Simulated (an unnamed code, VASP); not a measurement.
# GaNi in two plane-wave programs, part 2 of 2

Wanted: the spread between two codes on one cell, functional and k mesh.

VASP 6.6.1 and the unnamed code.

So far: Starting point; the unnamed code: relaxation of cell and atoms, PBEsol.

The database entry behind the starting cell differs from later determinations by our own check (about 0.2 % long), so it need not match the best structure at ambient conditions.

## 3. VASP: relaxation of cell and atoms, PBEsol

Level of this step: PBEsol, spin-polarised from a ferromagnetic start (one magnetic atom a cell); plane waves and PAW (Ga_d, Ni) (VASP).

The same cell, functional, mesh and smearing now go to VASP, with its own data sets and cutoff.

Lines of VASP's logs that name or quote its potential files are left out.

Contents of INCAR:

```
SYSTEM = GaNi
PREC = Accurate
ENCUT = 520
EDIFF = 1E-06
NELM = 100
ISMEAR = -1
SIGMA = 0.05
LREAL = .FALSE.
ALGO = Normal
GGA = PS
NBANDS = 19
ISPIN = 2
MAGMOM = 0 1
LASPH = .TRUE.
LMAXMIX = 4
LORBIT = 11
LWAVE = .FALSE.
LCHARG = .FALSE.
KPAR = 2
IBRION = 2
NSW = 60
ISIF = 3
EDIFFG = -0.01
```

Contents of POSCAR:

```
GaNi
1.0
    2.8860000000      0.0000000000      0.0000000000
    0.0000000000      2.8860000000      0.0000000000
    0.0000000000      0.0000000000      2.8860000000
Ga Ni
1 1
Direct
    0.0000000000      0.0000000000      0.0000000000
    0.5000000000      0.5000000000      0.5000000000
```

Contents of KPOINTS:

```
Automatic mesh
0
Gamma
7 7 7
0 0 0
```

Potentials, in the order of the species: Ga_d and Ni (PBE family, release 64).

Command:

```console
$ mpirun -np 2 vasp_std
```

Numbers of over 12 decimals in the logs are rounded to 6 here.

Log:

```text
[banner, memory and clock lines left out]
running    2 mpi-ranks, on    1 nodes
 distrk:  each k-point on    1 cores,    2 groups
 distr:  one band on    1 cores,    1 groups

 POSCAR found type information on POSCAR GaNi
 POSCAR found :  2 types and       2 ions
|                                                                             |
|               ----> ADVICE to this user running VASP <----                  |
|                                                                             |
|     You enforced a specific xc type in the INCAR file but a different       |
|     [... a line on the potential file left out ...]
|     I HOPE YOU KNOW WHAT YOU ARE DOING!                                     |
|                                                                             |

 LDA part: xc-table for (Slater+PW92), standard interpolation
 POSCAR, INCAR and KPOINTS ok, starting setup
 FFT: planning ... GRIDC
 FFT: planning ... GRID_SOFT
 FFT: planning ... GRID
 WAVECAR not read
 entering main loop
       N       E                     dE             d eps       ncg     rms          rms(c)
DAV:   1     0.992540724392E+02    0.99254E+02   -0.11362E+04  1712   0.221E+03
DAV:   2    -0.510013145686E+01   -0.10435E+03   -0.10007E+03  1545   0.314E+02
DAV:   3    -0.112621950266E+02   -0.61621E+01   -0.60982E+01  1704   0.747E+01
DAV:   4    -0.113404460011E+02   -0.78251E-01   -0.78194E-01  1752   0.848E+00
DAV:   5    -0.113425979945E+02   -0.21520E-02   -0.21518E-02  1860   0.132E+00    0.108E+01
DAV:   6    -0.125500614432E+02   -0.12075E+01   -0.22530E+01  1676   0.611E+01    0.131E+01
DAV:   7    -0.103559728026E+02    0.21941E+01   -0.65375E+00  1690   0.427E+01    0.157E+00
DAV:   8    -0.103536483758E+02    0.23244E-02   -0.24653E-01  2198   0.544E+00    0.104E+00
DAV:   9    -0.103413493074E+02    0.12299E-01   -0.32741E-02  1925   0.228E+00    0.385E-01
DAV:  10    -0.103409859611E+02    0.36335E-03   -0.13037E-03  2260   0.433E-01    0.121E-01
DAV:  11    -0.103408364934E+02    0.14947E-03   -0.29471E-04  2272   0.239E-01    0.409E-02
DAV:  12    -0.103408422940E+02   -0.58006E-05   -0.27831E-05  2218   0.785E-02    0.229E-02
DAV:  13    -0.103408421714E+02    0.12258E-06   -0.67885E-06  1815   0.345E-02
   1 F= -.10340842E+02 E0= -.10337291E+02  d E =-.103408E+02  mag=    -0.0000
 curvature:   0.00 expect dE= 0.000E+00 dE for cont linesearch  0.000E+00
 trial: gam= 0.00000 g(F)=  0.000E+00 g(S)=  0.569E-02 ort = 0.000E+00 (trialstep = 0.100E+01)
 search vector abs. value=  0.569E-02
 bond charge predicted
       N       E                     dE             d eps       ncg     rms          rms(c)
DAV:   1    -0.104907072962E+02   -0.14987E+00   -0.14563E+00  1610   0.202E+01    0.312E+00
DAV:   2    -0.105020506626E+02   -0.11343E-01   -0.16106E+00  1697   0.176E+01    0.303E+00
DAV:   3    -0.103529266825E+02    0.14912E+00   -0.59982E-01  1670   0.117E+01    0.734E-01
DAV:   4    -0.103429537409E+02    0.99729E-02   -0.14102E-02  2121   0.163E+00    0.186E-01
DAV:   5    -0.103418278798E+02    0.11259E-02   -0.15976E-03  2222   0.614E-01    0.497E-02
DAV:   6    -0.103418078519E+02    0.20028E-04   -0.84792E-05  2124   0.120E-01    0.223E-02
DAV:   7    -0.103418048827E+02    0.29692E-05   -0.73088E-06  2065   0.363E-02    0.344E-03
DAV:   8    -0.103418046448E+02    0.23787E-06   -0.65137E-07   994   0.786E-03
   2 F= -.10341805E+02 E0= -.10338279E+02  d E =-.962473E-03  mag=    -0.0000
 trial-energy change:   -0.000962  1 .order   -0.000673   -0.005688    0.004342
 step:   0.6084(harm=  0.5671)  dis= 0.00000  next Energy=   -10.342638 (dE=-0.180E-02)
 bond charge predicted
       N       E                     dE             d eps       ncg     rms          rms(c)
DAV:   1    -0.103653834915E+02   -0.23579E-01   -0.22437E-01  1598   0.816E+00    0.120E+00
DAV:   2    -0.103666747684E+02   -0.12913E-02   -0.23825E-01  1703   0.675E+00    0.118E+00
DAV:   3    -0.103445655166E+02    0.22109E-01   -0.97365E-02  1676   0.442E+00    0.310E-01
DAV:   4    -0.103428734766E+02    0.16920E-02   -0.25253E-03  2120   0.726E-01    0.637E-02
DAV:   5    -0.103427089241E+02    0.16455E-03   -0.20008E-04  2112   0.208E-01    0.119E-02
DAV:   6    -0.103427069427E+02    0.19814E-05   -0.74361E-06  1898   0.358E-02    0.492E-03
DAV:   7    -0.103427075713E+02   -0.62858E-06   -0.40529E-07   939   0.819E-03
   3 F= -.10342708E+02 E0= -.10339173E+02  d E =-.186540E-02  mag=    -0.0000
 curvature:  -0.28 expect dE=-0.225E-05 dE for cont linesearch -0.225E-05
 trial: gam= 0.00000 g(F)=  0.597E-64 g(S)=  0.803E-05 ort =-0.214E-03 (trialstep = 0.922E+00)
 search vector abs. value=  0.803E-05
 reached required accuracy - stopping structural energy minimisation
```

From OUTCAR (step 3):

```text
ion  position               nearest neighbor table
   1  0.000  0.000  0.000-   2 2.50   2 2.50   2 2.50   2 2.50   2 2.50   2 2.50   2 2.50   2 2.50

  LATTYP: Found a simple cubic cell.
 ALAT       =     2.8860000000

 Subroutine GETGRP returns: Found 48 space group operations
 (whereof 48 operations were pure point group operations)

The static configuration has the point symmetry O_h .

 Found     20 irreducible k-points:

   k-points           NKPTS =     20   k-points in BZ     NKDIM =     20   number of bands    NBANDS=     19

   dimension x,y,z NGX =    24 NGY =   24 NGZ =   24
   dimension x,y,z NGXF=    48 NGYF=   48 NGZF=   48

   ENCUT  =  520.0 eV  38.22 Ry    6.18 a.u.   5.37  5.37  5.37*2*pi/ulx,y,z

   NELECT =      23.0000    total number of electrons

 k-points in reciprocal lattice and weights: Automatic mesh
   0.00000000  0.00000000  0.00000000       0.003
   0.14285714  0.00000000  0.00000000       0.017
   0.28571429  0.00000000  0.00000000       0.017
   0.42857143  0.00000000  0.00000000       0.017
   0.14285714  0.14285714  0.00000000       0.035
   0.28571429  0.14285714  0.00000000       0.070
   0.42857143  0.14285714  0.00000000       0.070
   0.28571429  0.28571429  0.00000000       0.035
   0.42857143  0.28571429  0.00000000       0.070
[...]
0.42857143  0.42857143  0.28571429       0.070
   0.42857143  0.42857143  0.42857143       0.023

 average (electrostatic) potential at core
       1 -60.8115       2 -81.7077

 E-fermi :   9.6657

 spin component 1
 k-point     1 :       0.0000    0.0000    0.0000
  band No.  band energies     occupation
    ...
      7       6.5290      1.00000
      8       6.5290      1.00000
      9       8.0517      1.00000
     10       8.0517      1.00000
     11       8.0517      1.00000
     12      14.4350      0.00000
     13      14.4350      0.00000
     14      14.4350      0.00000
     15      20.1481      0.00000
     16      20.1481      0.00000
    ...

 k-point     2 :       0.1429    0.0000    0.0000
  band No.  band energies     occupation
    ...
      7       6.4449      1.00000
      8       6.5636      1.00000
      9       7.8564      1.00000
     10       7.8564      1.00000
     11       8.0522      1.00000
     12      12.0662      0.00000
     13      15.0602      0.00000
     14      15.0602      0.00000
     15      20.2657      0.00000
     16      20.9317      0.00000
    ...

 k-point     3 :       0.2857    0.0000    0.0000
  band No.  band energies     occupation
    ...
      8       6.6434      1.00000
      9       7.4819      1.00000
     10       7.4819      1.00000
     11       8.0533      1.00000
     12       9.5217      0.94689
     13      16.7174      0.00000
     14      16.7174      0.00000
     15      20.6127      0.00000
     16      21.5122      0.00000
     17      26.0170      0.00000
    ...

 k-point     4 :       0.4286    0.0000    0.0000
  band No.  band energies     occupation
    ...
      8       6.7095      1.00000
      9       7.2260      1.00000
     10       7.2260      1.00000
     11       8.0541      1.00000
     12       8.8829      1.00000
     13      19.0008      0.00000
     14      19.0008      0.00000
     15      21.0560      0.00000
     16      22.5313      0.00000
     17      22.5999      0.00000
    ...

 k-point     5 :       0.1429    0.1429    0.0000
  band No.  band energies     occupation
    ...
      7       6.4885      1.00000
      8       6.5286      1.00000
      9       7.6262      1.00000
     10       7.7919      1.00000
     11       7.9704      1.00000
     12      12.3564      0.00000
     13      12.8144      0.00000
     14      15.6276      0.00000
     15      20.6997      0.00000
     16      23.4785      0.00000
    ...

 k-point     6 :       0.2857    0.1429    0.0000
  band No.  band energies     occupation
    ...
      7       5.7078      1.00000
      8       6.6472      1.00000
      9       7.3155      1.00000
     10       7.5191      1.00000
     11       7.9551      1.00000
     12       9.7967      0.06791
     13      13.9701      0.00000
     14      17.1633      0.00000
     15      21.0515      0.00000
     16      22.2957      0.00000
    ...

  Total        0.0105311      0.0105311      0.0105311     -0.0000000     -0.0000000      0.0000000
  in kB        0.7106673      0.7106673      0.7106673     -0.0000000     -0.0000000      0.0000000
  external PRESSURE =       0.7106673 kB  Pullay stress =       0.0000000 kB

  energy-cutoff  :      520.00
  volume of cell :       23.74
      direct lattice vectors                 reciprocal lattice vectors
     2.874126625 -0.000000000  0.000000000     0.347931783  0.000000000  0.000000000
    -0.000000000  2.874126625  0.000000000     0.000000000  0.347931783  0.000000000
    -0.000000000 -0.000000000  2.874126625    -0.000000000 -0.000000000  0.347931783

 POSITION                                       TOTAL-FORCE (eV/Angst)
 -----------------------------------------------------------------------------------
      0.00000      0.00000      0.00000         0.000000      0.000000      0.000000
      1.43706      1.43706      1.43706        -0.000000     -0.000000      0.000000
 -----------------------------------------------------------------------------------
    total drift:                                0.000000      0.000000     -0.000000

  FREE ENERGIE OF THE ION-ELECTRON SYSTEM (eV)
  ---------------------------------------------------
  free  energy   TOTEN  =       -10.3427075713 eV

  energy  without entropy=      -10.3356382245  energy(sigma->0) =      -10.33917290

 reached required accuracy - stopping structural energy minimisation

 total charge
# of ion       s       p       d       tot
------------------------------------------
    1        0.842   0.882  10.045  11.768
    2        0.441   0.489   8.509   9.439
--------------------------------------------------
tot          1.283   1.370  18.553  21.207

 magnetization (x)
# of ion       s       p       d       tot
------------------------------------------
    1        0.000   0.000   0.000   0.000
    2       -0.000  -0.000  -0.000  -0.000
--------------------------------------------------
tot          0.000  -0.000  -0.000  -0.000

[... 4 further parts left out ...]
```

CONTCAR:

```
GaNi
   1.00000000000000
     2.8741266254547124   -0.0000000000000000    0.0000000000000000
    -0.0000000000000000    2.8741266254547124    0.0000000000000000
    -0.0000000000000000   -0.0000000000000000    2.8741266254547124
  Ga              Ni
     1     1
Direct
     0.0000000000000000    0.0000000000000000    0.0000000000000000
     0.5000000000000000    0.5000000000000000    0.5000000000000000
```

The moments of the start collapse, so the state is non-magnetic; other starts or orders were not tried.

## 4. Differences

Known differences besides the PAW data sets themselves: both relaxations stop at a tolerance, which leaves soft axes loose, and VASP keeps its plane-wave basis; the data sets hold 31 valence electrons in the unnamed code (default PAW (the set named soft_2) files) and 23 in VASP; the cutoff is 420 eV in the unnamed code and 520 eV in VASP; the unnamed code makes its cores anew for this functional, VASP keeps those of its PBE data sets; the unnamed code adds a Pulay correction to the stress that steers its cell, VASP none. Total energies have different zeros and are not compared.

Compared:

```csv
quantity,unnamed code,VASP,difference
volume (Å³),23.71,23.74,-0.14 %
"edge a after relaxation, in the typed setting (Å)",2.873,2.874,-0.05 %
```

The walks stopped with 0.03 GPa left in the unnamed code and 0.07 GPa in VASP; each walk ends within a tolerance, so the volume difference is uncertain by about these residues over the bulk modulus, most in soft cells.

## 5. Outcome

```json
{
  "difference in volume (relaxation of cell and atoms, PBEsol)": "-0.14 %"
}
```

The difference in volume is -0.14 % (relaxation of cell and atoms, PBEsol), within the 1.2 % picked in this series as the mark of a large difference, as far as the stopping tolerances let one tell. How closely two codes agree says nothing of how well the functional describes the real material.

[Lines on the potential files, build, host, timing and source positions are cut from VASP's logs without a mark.]

[Logs are printed without paths, hosts, clocks, repeated set-up lines and the standing remarks that a program may print on its own settings, such as how far it seeks lower states.]

[Hosts, paths, dates, database ids (printed as entryN), source tags and the programs' standing remarks are cut or masked in the printed files.]
